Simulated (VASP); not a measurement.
# YAu (P4/mmm) in VASP: single point with PBEsol

Aim: the single point of YAu with PBEsol.

All numbers are computed with VASP 6.6.1; they aren't measurements. Logs are shortened: lines on timing, memory, paths and dates and some standing lists are left out, and cuts for length are marked.

## (1) The cell of the first run

It takes space group P4/mmm (No. 123, tetragonal). Conventional cell: a = 3.773 Å, b = 3.773 Å, c = 3.559 Å, α = 90.00°, β = 90.00°, γ = 90.00°. Y (site symmetry 4/mmm) has 8 Au at 3.21 Å and 6 Y at 3.56 to 3.77 Å within 4.2 Å. Au (site symmetry 4/mmm) has 8 Y at 3.21 Å and 6 Au at 3.56 to 3.77 Å within 4.2 Å.

## (2) Single point, PBEsol (strain +0.0600 x Voigt [1, 1, 0, 0, 0, 0])

File INCAR:

```
  PREC = Accurate
  ENCUT = 500
  EDIFF = 1E-6
  ISMEAR = 0
  SIGMA = 0.15
  LREAL = False
  LASPH = True
  NELM = 120
  ALGO = Normal
  ISIF = 2
  LWAVE = False
  LCHARG = False
  GGA = PS
  NBANDS = 18
  GGA_COMPAT = False
```

File KPOINTS:

```
Automatic mesh
0
Gamma
  14 14 14
```

File POSCAR:

```
YAu
1.0
    3.7725400000      0.0000000000      0.0000000000
    0.0000000000      3.7725400000      0.0000000000
    0.0000000000      0.0000000000      3.5590000000
Y Au
1 1
Direct
    0.5000000000      0.5000000000      0.5000000000
    0.0000000000      0.0000000000      0.0000000000
```

Potentials or basis: VASP PAW PBE potentials, release 64 (Y_sv, Au).

Command:

```bash
> cat potpaw_PBE.64/Y_sv/POTCAR potpaw_PBE.64/Au/POTCAR > POTCAR
> mpirun -np 1 vasp_std > vasp.out
```

OUTCAR:

```text
PREC = Accurate
   ENCUT = 500
   EDIFF = 1E-6
   ISMEAR = 0
   LREAL = False
   LASPH = True
   NELM = 120
   ISIF = 2
   GGA = PS

 ion  position               nearest neighbor table
   1  0.500  0.500  0.500-   2 3.21   2 3.21   2 3.21   2 3.21   2 3.21   2 3.21   2 3.21   2 3.21

   2  0.000  0.000  0.000-   1 3.21   1 3.21   1 3.21   1 3.21   1 3.21   1 3.21   1 3.21   1 3.21

  LATTYP: Found a simple tetragonal cell.
 ALAT       =     3.7725400000
 C/A-ratio  =     0.9433962264

  Lattice vectors:

 A1 = (   3.7725400000,   0.0000000000,   0.0000000000)
 A2 = (   0.0000000000,   3.7725400000,   0.0000000000)
 A3 = (   0.0000000000,   0.0000000000,   3.5590000000)

Analysis of symmetry for initial positions (statically):
=====================================================================
 Subroutine PRICEL returns:
 Original cell was already a primitive cell.

 Routine SETGRP: Setting up the symmetry group for a
 simple tetragonal supercell.

 Subroutine GETGRP returns: Found 16 space group operations
 (whereof 16 operations were pure point group operations)
 out of a pool of 16 trial point group operations.

The static configuration has the point symmetry D_4h.

Analysis of symmetry for dynamics (positions and initial velocities):
=====================================================================
 Subroutine PRICEL returns:
 Original cell was already a primitive cell.

 Routine SETGRP: Setting up the symmetry group for a
 simple tetragonal supercell.

 Subroutine GETGRP returns: Found 16 space group operations
 (whereof 16 operations were pure point group operations)
 out of a pool of 16 trial point group operations.

The dynamic configuration has the point symmetry D_4h.

 Subroutine INISYM returns: Found 16 space group operations
 (whereof 16 operations are pure point group operations),
 and found     1 'primitive' translations

----------------------------------------------------------------------------------------

                                     Primitive cell

  volume of cell :      50.6519

  direct lattice vectors                    reciprocal lattice vectors
     3.772540000  0.000000000  0.000000000     0.265073399  0.000000000  0.000000000
     0.000000000  3.772540000  0.000000000     0.000000000  0.265073399  0.000000000
     0.000000000  0.000000000  3.559000000     0.000000000  0.000000000  0.280977803

  length of vectors
     3.772540000  3.772540000  3.559000000     0.265073399  0.265073399  0.280977803

  position of ions in fractional coordinates (direct lattice)
     0.500000000  0.500000000  0.500000000
     0.000000000  0.000000000  0.000000000

  ion indices of the primitive-cell ions
   primitive index   ion index
                 1           1
                 2           2

----------------------------------------------------------------------------------------

 KPOINTS: Automatic mesh

Automatic generation of k-mesh.
 Grid dimensions read from file:
 generate k-points for:   14   14   14

 Generating k-lattice:

  Cartesian coordinates                     Fractional coordinates (reciprocal lattice)
     0.018933814  0.000000000  0.000000000     0.071428571  0.000000000  0.000000000
     0.000000000  0.018933814  0.000000000     0.000000000  0.071428571  0.000000000
     0.000000000  0.000000000  0.020069843     0.000000000  0.000000000  0.071428571

  Length of vectors
     0.018933814  0.018933814  0.020069843

  Shift w.r.t. Gamma in fractional coordinates (k-lattice)
     0.000000000  0.000000000  0.000000000

 Subroutine IBZKPT returns following result:
 ===========================================

 Found    288 irreducible k-points:

 Following reciprocal coordinates:
            Coordinates               Weight
  0.000000  0.000000  0.000000      1.000000
  0.071429  0.000000  0.000000      4.000000
  0.142857  0.000000  0.000000      4.000000
  0.214286  0.000000  0.000000      4.000000
  0.285714  0.000000  0.000000      4.000000
  0.357143  0.000000  0.000000      4.000000
[... 16 lines left out ...]
  0.285714  0.214286  0.000000      8.000000
  0.357143  0.214286  0.000000      8.000000
 [... further k-points ...]
   k-points           NKPTS =    288   k-points in BZ     NKDIM =    288   number of bands    NBANDS=     18
   number of dos      NEDOS =    301   number of ions     NIONS =      2
   total plane-waves  NPLWV =  21952
   dimension x,y,z NGX =    28 NGY =   28 NGZ =   28
   dimension x,y,z NGXF=    56 NGYF=   56 NGZF=   56
   ions per type =               1   1
   NGX,Y,Z   is equivalent  to a cutoff of  12.34, 12.34, 13.08 a.u.
   NGXF,Y,Z  is equivalent  to a cutoff of  24.68, 24.68, 26.16 a.u.
 SYSTEM =  unknown system
   PREC   = accura    normal or accurate (medium, high low for compatibility)
   ISTART =      0    job   : 0-new  1-cont  2-samecut
   ICHARG =      2    charge: 1-file 2-atom 10-const
   ISPIN  =      1    spin polarized calculation?
   LNONCOLLINEAR =      F non collinear calculations
   LSORBIT =      F    spin-orbit coupling
   LASPH  =      T    aspherical Exc in radial PAW
   ENCUT  =  500.0 eV  36.75 Ry    6.06 a.u.   6.88  6.88  6.49*2*pi/ulx,y,z
   NELM   =    120;   NELMIN=  2; NELMDL= -5     # of ELM steps
   EDIFF  = 0.1E-05   stopping-criterion for ELM
   LREAL  =      F    real-space projection
   EDIFFG = 0.1E-04   stopping-criterion for IOM
   NSW    =      0    number of steps for IOM
   IBRION =     -1    ionic relax: 0-MD 1-quasi-New 2-CG
   NFREE  =      0    steps in history (QN), initial steepest desc. (CG)
   ISIF   =      2    stress and relaxation
   ISYM   =      2    0-nonsym 1-usesym 2-fastsym
   POTIM  = 0.5000    time-step for ionic-motion
   TEBEG  =    0.0;   TEEND  =   0.0 temperature during run
   PSTRESS=    0.0 pullay stress
   NELECT =      22.0000    total number of electrons
   NUPDOWN=      -1.0000    fix difference up-down
   EMIN   =  10.00;   EMAX   =-10.00  energy-range for DOS
   EFERMI =   0.00;   METHOD = LEGACY
   ISMEAR =     0;   SIGMA  =   0.15  broadening in eV -4-tet -1-fermi 0-gaus
   EFERMI_NEDOS =   21; number of points for ismear=-14 and -15
   IALGO  =     38    algorithm
   IMIX   =      4    mixing-type and parameters
     AMIX     =   0.40;   BMIX     =  1.00
     AMIX_MAG =   1.60;   BMIX_MAG =  1.00
  volume/ion in A,a.u.               =      25.33       170.91
  Fermi-wavevector in a.u.,A,eV,Ry     =   1.239797  2.342876 20.913460  1.537096
  Thomas-Fermi vector in A             =   2.374265
   LORBIT       =      0    0 simple, 1 ext, 2 COOP (PROOUT), +10 PAW based schemes
   GGA     = PS    functional components
   LHFCALC =     F    Hartree Fock is set to
   AEXX    =    0.0000 exact exchange contribution
   IVDW    =     0    specifies the selected vdW correction
   LEPSILON=     F    determine dielectric tensor
   LRPA    =     F    only Hartree local field effects (RPA)
 non-spin polarized calculation
 Gauss-broadening in eV      SIGMA  =   0.15
  energy-cutoff  :      500.00
  volume of cell :       50.65
 maximum number of plane-waves:      1309
 NGX is ok and might be reduce to    28
   NGX = 13   NGY = 13   NGZ = 13

 number of electron      22.0000000 magnetization

 Free energy of the ion-electron system (eV)
  ---------------------------------------------------
  ext. energy  EPLUGINS =         0.00000000
  ---------------------------------------------------
  free energy    TOTEN  =       -12.28157919 eV

  energy without entropy =      -12.26807733  energy(sigma->0) =      -12.27482826

 E-fermi :   5.1611     XC(G=0): -10.6498

 val. band max:        5.1610181798   @ k =   0.2143   0.2143   0.0000
 cond. band min:       5.1712800364   @ k =   0.5000   0.4286   0.0714
 fundamental gap:      0.0102618566
 Fermi energy:         5.1611467423

 k-point     1 :       0.0000    0.0000    0.0000
  band No.  band energies     occupation
      1     -38.0946      2.00000
      2     -17.9741      2.00000
      3     -17.9741      2.00000
      4     -17.9187      2.00000
      5      -1.8656      2.00000
      6       0.0868      2.00000
[... 10 lines left out ...]
     17       9.9927      0.00000
     18      11.2415      0.00000

 k-point     2 :       0.0714    0.0000    0.0000
  band No.  band energies     occupation
      1     -38.0940      2.00000
      2     -17.9843      2.00000
      3     -17.9735      2.00000
      4     -17.9181      2.00000
      5      -1.7944      2.00000
      6       0.1027      2.00000
[... 10 lines left out ...]
     17      10.4982      0.00000
     18      11.5671      0.00000

 k-point     3 :       0.1429    0.0000    0.0000
  band No.  band energies     occupation
      1     -38.0923      2.00000
      2     -18.0127      2.00000
      3     -17.9718      2.00000
      4     -17.9164      2.00000
      5      -1.5852      2.00000
      6       0.1453      2.00000
[... 10 lines left out ...]
     17      11.3592      0.00000
     18      12.2961      0.00000

 k-point     4 :       0.2143    0.0000    0.0000
  band No.  band energies     occupation
      1     -38.0900      2.00000
      2     -18.0533      2.00000
      3     -17.9692      2.00000
      4     -17.9139      2.00000
      5      -1.2537      2.00000
      6       0.2092      2.00000
[... 375 lines left out ...]
      4     -17.9083      2.00000
      5      -0.7785      2.00000
      6       0.3418      2.00000
[... 10 lines left out ...]
     17      10.7813      0.00000
     18      14.1156      0.00000

 k-point    23 :       0.2857    0.2143    0.0000
  band No.  band energies     occupation
      1     -38.0830      2.00000
      2     -18.0882      2.00000
      3     -18.0394      2.00000
      4     -17.9050      2.00000
      5      -0.4933      2.00000
      6       0.3933      2.00000
[... 10 lines left out ...]
     17      11.1886      0.00000
     18      14.7136      0.00000

 k-point    24 :       0.3571    0.2143    0.0000
  band No.  band energies     occupation
      1     -38.0808      2.00000
      2     -18.1258      2.00000
      3     -18.0355      2.00000
      4     -17.9021      2.00000
      5      -0.2401      2.00000
      6       0.4180      2.00000
[... 10 lines left out ...]
     17      11.7566      0.00000
     18      14.5363      0.00000

 [... further k-points ...]

------------------------ aborting loop because EDIFF is reached ----------------------------------------

  FORCE on cell =-STRESS in cart. coord.  units (eV):
  Direction    XX          YY          ZZ          XY          YZ          ZX
  --------------------------------------------------------------------------------------
  -------------------------------------------------------------------------------------
  Total       -3.2456698     -3.2456698     -2.2032287      0.0000000      0.0000000     -0.0000000
  in kB     -102.6642452   -102.6642452    -69.6906433      0.0000000      0.0000000     -0.0000000
  external PRESSURE =     -91.6730446 kB  Pullay stress =       0.0000000 kB

 VOLUME and BASIS-vectors are now :
 -----------------------------------------------------------------------------
  energy-cutoff  :      500.00
  volume of cell :       50.65
      direct lattice vectors                 reciprocal lattice vectors
     3.772540000  0.000000000  0.000000000     0.265073399  0.000000000  0.000000000
     0.000000000  3.772540000  0.000000000     0.000000000  0.265073399  0.000000000
     0.000000000  0.000000000  3.559000000     0.000000000  0.000000000  0.280977803

 POSITION                                       TOTAL-FORCE (eV/Angst)
 -----------------------------------------------------------------------------------
      1.88627      1.88627      1.77950         0.000000      0.000000      0.000000
      0.00000      0.00000      0.00000         0.000000      0.000000      0.000000
 -----------------------------------------------------------------------------------
    total drift:                               -0.000000      0.000000      0.000000

  FREE ENERGIE OF THE ION-ELECTRON SYSTEM (eV)
  ---------------------------------------------------
  free  energy   TOTEN  =       -12.2815791914 eV

  energy  without entropy=      -12.2680773263  energy(sigma->0) =      -12.27482826
```

Run time: 1.9 min. Hardware: 1 thread of Intel Xeon 8481C, shared host; peak memory 0.4 GiB.

What came out:

| Property | Result |
| --- | --- |
| Free energy | -12.2816 eV |
| Pressure | -9.2 GPa |
| Band gap on the k mesh | zero (bands 11 and 12 overlap by 2.15 eV) |

Stress tensor (GPa, compression positive):
```
-10.27   0.00   0.00
  0.00 -10.27   0.00
  0.00   0.00  -6.97
```

Caveat: the cell differs from its parent crystal (strain +0.0600 x Voigt [1, 1, 0, 0, 0, 0]); the cell stands under tension; the PAW data sets were made with another functional, which shifts forces and pressure a little; spin-orbit coupling is left out, which moves the levels of the heavy elements.
